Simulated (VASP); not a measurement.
# HfOs (Pm-3m) in VASP: notebook, part 2 of 2

VASP 6.6.1. The steps go on from the part before.

## Step 4: Electric field gradients, PBEsol (18.01 Å³/atom)

This run uses another cell than the first one, of 18.01 Å³/atom.

INCAR

```
SYSTEM = HfOs
PREC = Accurate
ENCUT = 520
EDIFF = 1E-8
ISMEAR = -1
SIGMA = 0.05
LREAL = .FALSE.
LASPH = .TRUE.
NELM = 60
ALGO = Normal
ISIF = 2
LWAVE = .FALSE.
LCHARG = .FALSE.
GGA = PS
LEFG = .TRUE.
NBANDS = 16
```

KPOINTS

```
regular mesh
0
G
  10 10 10
  0 0 0
```

POSCAR

```
HfOs
1.0
    3.3025259318      0.0000000000      0.0000000000
    0.0000000000      3.3025259318      0.0000000000
    0.0000000000      0.0000000000      3.3025259318
Hf Os
1 1
Direct
    0.0000000000      0.0000000000      0.0000000000
    0.5000000000      0.5000000000      0.5000000000
```

Potentials or basis: VASP PAW PBE potentials, release 64 (Hf_pv, Os).

Command:

```bash
> cat potpaw_PBE.64/Hf_pv/POTCAR potpaw_PBE.64/Os/POTCAR > POTCAR
> mpirun -np 1 vasp_std > vasp.out
```

OUTCAR:

```text
SYSTEM = HfOs
   PREC = Accurate
   ENCUT = 520
   EDIFF = 1E-8
   ISMEAR = -1
   LREAL = .FALSE.
   LASPH = .TRUE.
   NELM = 60
   ISIF = 2
   GGA = PS

 ion  position               nearest neighbor table
   1  0.000  0.000  0.000-   2 2.86   2 2.86   2 2.86   2 2.86   2 2.86   2 2.86   2 2.86   2 2.86

   2  0.500  0.500  0.500-   1 2.86   1 2.86   1 2.86   1 2.86   1 2.86   1 2.86   1 2.86   1 2.86

  LATTYP: Found a simple cubic cell.
 ALAT       =     3.3025259318

  Lattice vectors:

 A1 = (   3.3025259318,   0.0000000000,   0.0000000000)
 A2 = (   0.0000000000,   3.3025259318,   0.0000000000)
 A3 = (   0.0000000000,   0.0000000000,   3.3025259318)

Analysis of symmetry for initial positions (statically):
=====================================================================
 Subroutine PRICEL returns:
 Original cell was already a primitive cell.

 Routine SETGRP: Setting up the symmetry group for a
 simple cubic supercell.

 Subroutine GETGRP returns: Found 48 space group operations
[... 645 lines left out ...]
     3.302525932  0.000000000  0.000000000     0.302798531  0.000000000  0.000000000
     0.000000000  3.302525932  0.000000000     0.000000000  0.302798531  0.000000000
     0.000000000  0.000000000  3.302525932     0.000000000  0.000000000  0.302798531

 POSITION                                       TOTAL-FORCE (eV/Angst)
 -----------------------------------------------------------------------------------
      0.00000      0.00000      0.00000         0.000000      0.000000      0.000000
      1.65126      1.65126      1.65126         0.000000      0.000000      0.000000
 -----------------------------------------------------------------------------------
    total drift:                               -0.000000      0.000000      0.000000

  FREE ENERGIE OF THE ION-ELECTRON SYSTEM (eV)
  ---------------------------------------------------
  free  energy   TOTEN  =       -24.0030279327 eV

  energy  without entropy=      -23.9998551435  energy(sigma->0) =      -24.00144154

 Electric field gradients (V/A^2)
---------------------------------------------------------------------
 ion       V_xx      V_yy      V_zz      V_xy      V_xz      V_yz
---------------------------------------------------------------------
   1      -0.000     0.000    -0.000    -0.000    -0.000    -0.000
   2      -0.000    -0.000    -0.000    -0.000    -0.000    -0.000
---------------------------------------------------------------------

 Electric field gradients after diagonalization (V/A^2)
 (convention: |V_zz| > |V_xx| > |V_yy|)
----------------------------------------------------------------------
 ion       V_xx      V_yy      V_zz     asymmetry (V_yy - V_xx)/ V_zz
----------------------------------------------------------------------
   1      -0.000    -0.000     0.000       0.232
   2      -0.000    -0.000    -0.000      -0.121
----------------------------------------------------------------------

           NMR quadrupolar parameters

 Cq : quadrupolar parameter    Cq=e*Q*V_zz/h
 eta: asymmetry parameters     (V_yy - V_xx)/ V_zz
 Q  : nuclear electric quadrupole moment in mb (millibarn)
----------------------------------------------------------------------
 ion       Cq(MHz)       eta       Q (mb)
----------------------------------------------------------------------
   1       0.000       0.232       1.000
   2      -0.000      -0.121       1.000
----------------------------------------------------------------------
```

OSZICAR:

```text
N       E                     dE             d eps       ncg     rms          rms(c)
DAV:   1     0.664609818084E+02    0.66461E+02   -0.91006E+03  1792   0.106E+03
DAV:   2    -0.219949323037E+02   -0.88456E+02   -0.80136E+02  2080   0.281E+02
DAV:   3    -0.250627890896E+02   -0.30679E+01   -0.30071E+01  2352   0.387E+01
DAV:   4    -0.250909821674E+02   -0.28193E-01   -0.28189E-01  2120   0.457E+00
DAV:   5    -0.250914043833E+02   -0.42222E-03   -0.42220E-03  2320   0.446E-01    0.642E+01
DAV:   6    -0.242918532624E+02    0.79955E+00   -0.12083E+00  2272   0.775E+00    0.341E+01
DAV:   7    -0.241517395532E+02    0.14011E+00   -0.11454E+00  2216   0.716E+00    0.134E+01
DAV:   8    -0.240090291106E+02    0.14271E+00   -0.45966E-01  2440   0.497E+00    0.175E+00
DAV:   9    -0.240032071960E+02    0.58219E-02   -0.38352E-02  2160   0.152E+00    0.778E-01
DAV:  10    -0.240030233285E+02    0.18387E-03   -0.96153E-04  2320   0.221E-01    0.648E-02
DAV:  11    -0.240030277106E+02   -0.43821E-05   -0.29979E-05  2216   0.464E-02    0.359E-02
DAV:  12    -0.240030276593E+02    0.51227E-07   -0.28252E-06  2552   0.131E-02    0.242E-02
DAV:  13    -0.240030280684E+02   -0.40904E-06   -0.46724E-07  2344   0.484E-03    0.106E-02
DAV:  14    -0.240030279506E+02    0.11780E-06   -0.61917E-08  2096   0.178E-03    0.239E-03
DAV:  15    -0.240030279354E+02    0.15195E-07   -0.87179E-09  1248   0.727E-04    0.614E-04
DAV:  16    -0.240030279327E+02    0.26994E-08   -0.11498E-09  1192   0.349E-04
   1 F= -.24003028E+02 E0= -.24001442E+02  d E =-.317279E-02
```

stdout:

```text
POSCAR found type information on POSCAR HfOs
 POSCAR found :  2 types and       2 ions
 scaLAPACK will be used
 -----------------------------------------------------------------------------
|                                                                             |
|                                                                             |
|     You enforced a specific xc type in the INCAR file but a different       |
|     I HOPE YOU KNOW WHAT YOU ARE DOING!                                     |
|                                                                             |
 -----------------------------------------------------------------------------

 LDA part: xc-table for (Slater+PW92), standard interpolation
 POSCAR, INCAR and KPOINTS ok, starting setup
 FFT: planning ... GRIDC
 FFT: planning ... GRID_SOFT
 FFT: planning ... GRID
 WAVECAR not read
 entering main loop
ion   1

ion   2
```

Run time: 18 s. Hardware: 1 thread of Intel Xeon 6975P-C (Granite Rapids), shared host; peak memory 0.18 GiB.

What came out:

| Property | Result |
| --- | --- |
| Free energy | -24.0030 eV |
| Pressure | -16.0 GPa |
| Band gap on the k mesh | zero (bands 9 and 10 overlap by 1.21 eV) |
| Largest electric field gradient by atom | zero within the noise of the run |

Caveat: the pressure is far from zero, so the cell isn’t at rest at this level; the potentials were made for another functional, which shifts forces and pressure; spin-orbit coupling is left out, which moves the levels of the heavy elements.
